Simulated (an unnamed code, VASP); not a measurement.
**Cross-check of GeS between VASP and the unnamed code**

One calculation is typed for both programs; each brings its own data sets. How far apart do they land? Of the first pair: The structure shown is the start of the unnamed-code relaxation below; VASP solves that cell, so the two are compared at the walk's first step.

Main program and level: unnamed code; plane waves, with VASP 6.6.1 beside it; PBEsol with D3(BJ).

## (1) The starting structure

The structure is orthorhombic, space group Pnma (No. 62). Conventional cell: a = 10.227 Å, b = 3.675 Å, c = 4.091 Å, α = 90.00°, β = 90.00°, γ = 90.00°. Nearest to S lie 3 Ge at 2.46 Å. Ge has 3 S at 2.46 Å nearest. Farther neighbours and most contacts between anions are not listed.

## (2) the unnamed code: relaxation, PBEsol with D3(BJ)

The unnamed code runs on its PAW soft_1 files.

The two programs are compared at the cell with which this relaxation starts, whose forces are those of its first step.

Contents of input.yaml:

```yaml
crystal:
  lattice:
    - [10.2269337385, 0.0, 0.0]
    - [0.0, 3.6754903353, 0.0]
    - [0.0, 0.0, 4.0912105227]
  atoms:
    - { symbol: S, position: [0.8536772986, 0.25, 0.4925623591] }
    - { symbol: S, position: [0.6463227014, 0.75, -0.0074376409] }
    - { symbol: S, position: [0.3536772986, 0.25, 1.0074376409] }
    - { symbol: S, position: [0.1463227014, 0.75, 0.5074376409] }
    - { symbol: Ge, position: [0.1174362483, 0.25, 0.1150277317] }
    - { symbol: Ge, position: [0.3825637517, 0.75, 0.6150277317] }
    - { symbol: Ge, position: [0.6174362483, 0.25, 0.3849722683] }
    - { symbol: Ge, position: [0.8825637517, 0.75, 0.8849722683] }
kpoints:
  mp_grid: { grid: [8, 16, 16] }
hamiltonian:
  xc: pbesol
  dispersion: d3bj
  pseudopotentials: { kind: paw, paw: { folder: soft_1 }, xc_functional: pbe }
scf:
  occupations: { method: gaussian, width: 0.02 }
output:
  forces: true
  stress: true
  eigenvalues: true
relax:
  adjacent_minimum: "off"
  f_tol: 0.001
  max_steps: 60
  cell: { stress_tol: 0.01, fix: [volume] }
```

Run with:

```
dft run input.yaml --threads 4 --pin off --max-ram 16384MiB --backend cpu --events-out ev --progress --plain --runs-dir out
```

Numbers of over 12 decimals in the logs are rounded to 6 here.

What it wrote:

```text
Engine: dft, x86_64-unknown-linux-gnu
Pseudopotentials: kind: paw
Pseudopotential: S, paw, valence charge 6, recommended cutoff 420 eV (normal), soft_1/S.paw
Pseudopotential: Ge, paw, valence charge 14, recommended cutoff 420 eV (normal), soft_1/Ge.paw
Functional definition: PBEsol
  exchange = pbesol_x
  correlation = pbesol_c
Crystal: 8 atoms, lattice volume = 153.784 Å³
Basis set: ecut = 420 eV, 2983 PW (Γ), exchange–correlation on 144×50×60 points (8 copies of the dense FFT grid, shifted against one another)
Bands: 48, of which v1, the nominal top of the filled ones, is band 40 counted from 1 (39 counted from 0)
Symmetry: 8 space group operations
Space group: Pnma (ITA 62), of the structure as read, at distance tolerance 5.4e-5 Å
k-points: 405 of 2048
Non-local potential: S, projectors of the file, l = 0: 2, l = 1: 2, l = 2: 1
Non-local potential: Ge, projectors of the file, l = 0: 2, l = 1: 2, l = 2: 3, l = 3: 1
PAW form: soft (Blöchl's): semilocal exchange-correlation on the pseudo side does not see the compensation charge
PAW frozen core: S, regenerated for the run's functional, and the local potential with it (the file was generated under x = pbe(κ = 0.804, μ = 0.219515), c = pbe(β = 0.066725))
PAW frozen core: Ge, regenerated for the run's functional, and the local potential with it (the file was generated under x = pbe(κ = 0.804, μ = 0.219515), c = pbe(β = 0.066725))
PAW one-centre angular grid: S, 110 points (default); XC on 64 Gauss nodes
PAW one-centre angular grid: Ge, 590 points (default); XC on 64 Gauss nodes
Initial density: superposition of atomic densities (chi_scale 0.1, normalization cell, long waves kept (reshape's long-wave potential 0.02 eV rms))
Initial wavefunctions: pseudopotential atomic-orbital guess
Functional: x = pbesol(κ = 0.804, μ = 0.123457), c = pbesol(β = 0.046)
SCF iter   1: F=—  HF=-20558.562493 eV  |F-HF|=—  |Δ(HF+E_count)|=         —  Δρ=2.84e-2  dr2=1.01e0  ethr=3.10e-3  ⟨swp⟩=7.0  Hψ=79496  notcnv=0
preconditioner: auto → Resta (q_TF=auto, 2.447 Å⁻¹)  ε∞=3.1  [insulator: Δε(μ)=0.743 eV  Ē_g=18.522 eV  σ=0.020 eV  W_gap=1.00  n_scr=42 (ndim 8)  ℏωp=26.8 eV  f_vac=0.000  D(μ)=0.00/eV (n_scr^D=0)  ε∞_Penn≈3.1]
SCF iter   2: F=—  HF=-20558.348876 eV  |F-HF|=—  |Δ(HF+E_count)|=   2.14e-1  Δρ=1.45e-2  dr2=2.42e-1  ethr=1.27e-3  ⟨swp⟩=2.1  Hψ=25923  notcnv=0  defer=1178
SCF iter   3: F=—  HF=-20558.305954 eV  |F-HF|=—  |Δ(HF+E_count)|=   4.29e-2  Δρ=2.95e-3  dr2=1.03e-2  ethr=3.03e-4  ⟨swp⟩=2.9  Hψ=35862  notcnv=0  defer=1178
SCF iter   4: F=—  HF=-20558.298549 eV  |F-HF|=—  |Δ(HF+E_count)|=   7.41e-3  Δρ=1.08e-3  dr2=1.49e-3  ethr=1.29e-5  ⟨swp⟩=2.1  Hψ=36604  notcnv=0  defer=1178
SCF iter   5: F=—  HF=-20558.298743 eV  |F-HF|=—  |Δ(HF+E_count)|=   1.94e-4  Δρ=2.83e-4  dr2=8.90e-5  ethr=1.86e-6  ⟨swp⟩=3.0  Hψ=34472  notcnv=0  defer=1178
SCF iter   6: F=—  HF=-20558.298776 eV  |F-HF|=—  |Δ(HF+E_count)|=   3.29e-5  Δρ=8.16e-5  dr2=1.09e-5  ethr=1.11e-7  ⟨swp⟩=2.5  Hψ=29827  notcnv=0  defer=1178
SCF iter   7: F=—  HF=-20558.298779 eV  |F-HF|=—  |Δ(HF+E_count)|=   3.25e-6  Δρ=2.15e-5  dr2=7.47e-7  ethr=1.36e-8  ⟨swp⟩=2.0  Hψ=26300  notcnv=0  defer=1178
SCF iter   8: F=-20558.298780 eV  HF=-20558.298780 eV  |F-HF|=1.02e-8  |Δ(HF+E_count)|=   2.00e-7  Δρ=4.86e-6  dr2=2.48e-8  ethr=1.25e-10  ⟨swp⟩=11.2  Hψ=87830  notcnv=0
SCF 1 converged in 8 iterations: F = -20558.298780 eV  dr2 = 2.48e-8
  greatest PAW one-centre occupation: 0.998 electrons in one spin orbital (limit 2), on the Ge atom at site 6 (counted from 0), in its partial waves of l = 2
relax step   1: F+E_penalty+E_count = -20558.29877956 eV  Δ(F+E_penalty+E_count) = +0.000e0 eV  max|allowed force component| = 1.058e-1 eV/Å  Δτ_max = 0.0000 Å  P = -2.020 GPa  Ω = 153.784 Å³  fix = [volume]  reactions: volume -2.020 GPa  (8 SCF iters, dr2 threshold 1.00e-7 eV, accepted)
[...]
relax step   6: F+E_penalty+E_count = -20558.30524470 eV  Δ(F+E_penalty+E_count) = -5.941e-5 eV  max|allowed force component| = 4.008e-3 eV/Å  Δτ_max = 0.0030 Å  P = -1.300 GPa  Ω = 153.784 Å³  energy of the carried Pulay correction = +1.060e-17 eV  fix = [volume]  reactions: volume -1.300 GPa  (5 SCF iters, dr2 threshold 7.02e-9 eV, accepted)
[...]
relax step   7: F+E_penalty+E_count = -20558.30525074 eV  Δ(F+E_penalty+E_count) = -6.048e-6 eV  max|allowed force component| = 7.412e-5 eV/Å  Δτ_max = 0.0006 Å  P = -1.301 GPa  Ω = 153.784 Å³  fix = [volume]  reactions: volume -1.301 GPa  (5 SCF iters, dr2 threshold 1.13e-9 eV, accepted)
[...]
relax step   8: F+E_penalty+E_count = -20558.30525395 eV  Δ(F+E_penalty+E_count) = -3.202e-6 eV  max|allowed force component| = 5.777e-5 eV/Å  Δτ_max = 0.0000 Å  P = -1.300 GPa  Ω = 153.784 Å³  fix = [volume]  reactions: volume -1.300 GPa  stress off target by 1.41e-3 GPa on what of the cell is left free  SCF on the basis re-selected at this cell (its energy is not comparable with the rows above)  (7 SCF iters)
basis re-selected at this cell: Δ(F+E_penalty+E_count) = -3.202e-6 eV, ΔP = +0.001 GPa vs the last step (what re-selecting the basis moved, of the pressure what is left beyond the Pulay correction that the steps carried, after the strain that the cell walked since its last selection, with what the two solves' SCF thresholds leave and, on support functions, any second-order correction that the steps lacked; it is no m [...]
SCF converged after 7 iterations
Free energy (F): -20558.305254 eV
Harris-Foulkes:  -20558.305254 eV  (|F-HF|=0.00e0)
Internal energy: -20558.305254 eV  (E = F + TS)
E sigma→0 (E₀):  -20558.305254 eV
Fermi energy:    8.828724 eV
--- Per-component energies (eV) ---
  E_band       = -544.239274
  E_kinetic    = 788.701906
  E_local      = -9100.336598  (includes V_loc(G=0)·N_el)
  E_nonlocal   = 998.441881
  E_hartree    = 4262.828792
  E_xc         = -639.088578
  E_vxc        = -593.371671  (∫ρ·V_xc dr)
  E_paw        = -10235.259504  (= ΣΔE_a)
  E_vpaw       = -1163.332464  (= ΣTr[D̂ρ^β])
  E_aug_tail   = 0.000063  (compensation charges beyond the density's cutoff)
  E_ewald      = -6635.244613
  E_disp       = -2.268151  (pairwise vdW)
  E_core_change = 3.919549  (= ΣΔE_core)
  E_smearing   = -0.000000  (= −TS)
  E_closure    = 0.000000  (closes the sum)
  Σ components = -20558.305254   (vs F -20558.305254, Δ=0.00e0)
--- Forces (eV/Å), atoms counted from 1 ---
  atom   1  S     -0.00004833     0.00000000     0.00005777
  atom   2  S      0.00004833     0.00000000     0.00005777
  atom   3  S     -0.00004833     0.00000000    -0.00005777
  atom   4  S      0.00004833     0.00000000    -0.00005777
  atom   5  Ge    -0.00002493     0.00000000    -0.00000998
  atom   6  Ge     0.00002493     0.00000000    -0.00000998
  atom   7  Ge    -0.00002493     0.00000000     0.00000998
  atom   8  Ge     0.00002493     0.00000000     0.00000998
  max |Σ_I F_I| component: 0.00e0 eV/Å
--- Stress (GPa, compression-positive) ---
       -1.298630       0.000000       0.000000
        0.000000      -1.301089       0.000000
        0.000000       0.000000      -1.299318
  P = ⅓ Tr σ = -1.2997 GPa (-12.997 kbar)
--- Band table (eV; the first three rows and the last of 405) ---
  k-point 0: bands = [... 36 lower, 6.6337, 7.3789, 7.4667, 8.1482, 9.1954, 11.0193, 11.1740, 11.4670, ... 4 higher]
  k-point 1: bands = [... 36 lower, 6.6352, 7.3998, 7.4713, 8.1485, 9.1949, 11.0770, 11.1937, 11.3286, ... 4 higher]
  k-point 2: bands = [... 36 lower, 6.6366, 7.2170, 7.7129, 8.1346, 9.2263, 11.0139, 11.1817, 11.3251, ... 4 higher]
  k-point 404: bands = [... 36 lower, 6.7650, 6.7650, 6.7650, 6.7650, 11.0490, 11.0490, 11.0490, 11.0490, ... 4 higher]
--- Relaxed structure (7 steps of the walk, 7 accepted, 1 SCFs on fresh bases) ---
  F+E_penalty+E_count = -20558.30525395 eV   max|allowed force component| = 5.777e-5 eV/Å   (the final SCF, on the basis selected at the relaxed cell)
  cell:  # Å, volume = 153.7845 Å³
    - [10.231229, 0.0, 0.0]
    - [0.0, 3.656925, 0.0]
    - [0.0, 0.0, 4.110255]
  atoms:
    - { symbol: S, position: [0.853048, 0.25, 0.493640] }
    - { symbol: S, position: [0.646952, 0.75, -0.00635958] }
    - { symbol: S, position: [0.353048, 0.25, 1.006360] }
    - { symbol: S, position: [0.146952, 0.75, 0.506360] }
    - { symbol: Ge, position: [0.118652, 0.25, 0.118067] }
    - { symbol: Ge, position: [0.381348, 0.75, 0.618067] }
    - { symbol: Ge, position: [0.618652, 0.25, 0.381933] }
    - { symbol: Ge, position: [0.881348, 0.75, 0.881933] }
```

Elapsed: 2.5 min, on 4 threads of Intel Xeon 6975P-C (Granite Rapids), shared host; peak memory 2.1 GiB.

## (3) VASP: single point, PBEsol with D3(BJ), start cell, pair 1

The same cell, functional, mesh and smearing now go to VASP, with its own data sets.

Lines of VASP's logs that name or quote its potential files are left out.

Contents of INCAR:

```
SYSTEM = GeS
PREC = Accurate
ENCUT = 410
EDIFF = 1E-06
NELM = 120
ISMEAR = 0
SIGMA = 0.02
LREAL = .FALSE.
ALGO = Normal
GGA = PS
IVDW = 12
NBANDS = 49
LORBIT = 11
LWAVE = .FALSE.
LCHARG = .FALSE.
ISIF = 2
LASPH = .TRUE.
GGA_COMPAT = .FALSE.
EFERMI = MIDGAP
KPAR = 2
```

Contents of POSCAR:

```
GeS
1.0
   10.2269340000      0.0000000000      0.0000000000
    0.0000000000      3.6754900000      0.0000000000
    0.0000000000      0.0000000000      4.0912110000
S Ge
4 4
Direct
    0.8536772605      0.2500001360      0.4925622267
    0.6463226418      0.7500001360      0.9925623489
    0.3536772605      0.2500001360      0.0074374067
    0.1463227395      0.7500001360      0.5074375289
    0.1174362717      0.2500001360      0.1150277998
    0.3825637283      0.7500001360      0.6150276776
    0.6174362717      0.2500001360      0.3849723224
    0.8825637283      0.7500001360      0.8849722002
```

Contents of KPOINTS:

```
Automatic mesh
0
Gamma
8 16 16
0 0 0
```

PAW data sets: S and Ge_d (PBE family, release 64).

Run with:

```
mpirun -np 2 vasp_std
```

What it wrote:

```text
[banner, memory and clock lines left out]
running    2 mpi-ranks, on    1 nodes
 distrk:  each k-point on    1 cores,    2 groups
 distr:  one band on    1 cores,    1 groups

 POSCAR found type information on POSCAR S Ge
 POSCAR found :  2 types and       8 ions
|                                                                             |
|               ----> ADVICE to this user running VASP <----                  |
|                                                                             |
|     You enforced a specific xc type in the INCAR file but a different       |
|     [... a line on the potential file left out ...]
|     I HOPE YOU KNOW WHAT YOU ARE DOING!                                     |
|                                                                             |

 LDA part: xc-table for (Slater+PW92), standard interpolation
 POSCAR, INCAR and KPOINTS ok, starting setup
 FFT: planning ... GRIDC
 FFT: planning ... GRID_SOFT
 FFT: planning ... GRID
 WAVECAR not read
 entering main loop
       N       E                     dE             d eps       ncg     rms          rms(c)
DAV:   1     0.849189396896E+03    0.84919E+03   -0.31750E+04 50119   0.331E+03
DAV:   2     0.130252628234E+03   -0.71894E+03   -0.68845E+03 39746   0.888E+02
DAV:   3    -0.273656934755E+02   -0.15762E+03   -0.15033E+03 46182   0.217E+02
DAV:   4    -0.398616707975E+02   -0.12496E+02   -0.12278E+02 48144   0.677E+01
DAV:   5    -0.402825420036E+02   -0.42087E+00   -0.41944E+00 47035   0.129E+01    0.132E+01
DAV:   6    -0.396967656666E+02    0.58578E+00   -0.11656E+00 55907   0.657E+00    0.840E+00
DAV:   7    -0.396683965268E+02    0.28369E-01   -0.52833E-01 53082   0.301E+00    0.122E+00
DAV:   8    -0.396566246935E+02    0.11772E-01   -0.72858E-02 54105   0.200E+00    0.399E-01
DAV:   9    -0.396568869789E+02   -0.26229E-03   -0.75076E-03 46446   0.433E-01    0.138E-01
DAV:  10    -0.396569352825E+02   -0.48304E-04   -0.52571E-04 52273   0.125E-01    0.598E-02
DAV:  11    -0.396569505529E+02   -0.15270E-04   -0.49750E-05 51937   0.453E-02    0.155E-02
DAV:  12    -0.396569494850E+02    0.10679E-05   -0.11274E-05 44871   0.173E-02    0.581E-03
DAV:  13    -0.396569497163E+02   -0.23132E-06   -0.15809E-06 29237   0.100E-02
   1 F= -.41922817E+02 E0= -.41922817E+02  d E =-.392869-134
```

(Part 1 of 2 ends here.)

[Lines on the potential files, build, host, timing and source positions are cut from VASP's logs without a mark.]

[Logs are printed without paths, hosts, clocks, repeated set-up lines and the standing remarks that a program may print on its own settings, such as how far it seeks lower states.]

[Hosts, paths, dates, database ids (printed as entryN), source tags and the programs' standing remarks are cut or masked in the printed files.]

[VASP runs that did not converge can be left out without a line of their own.]
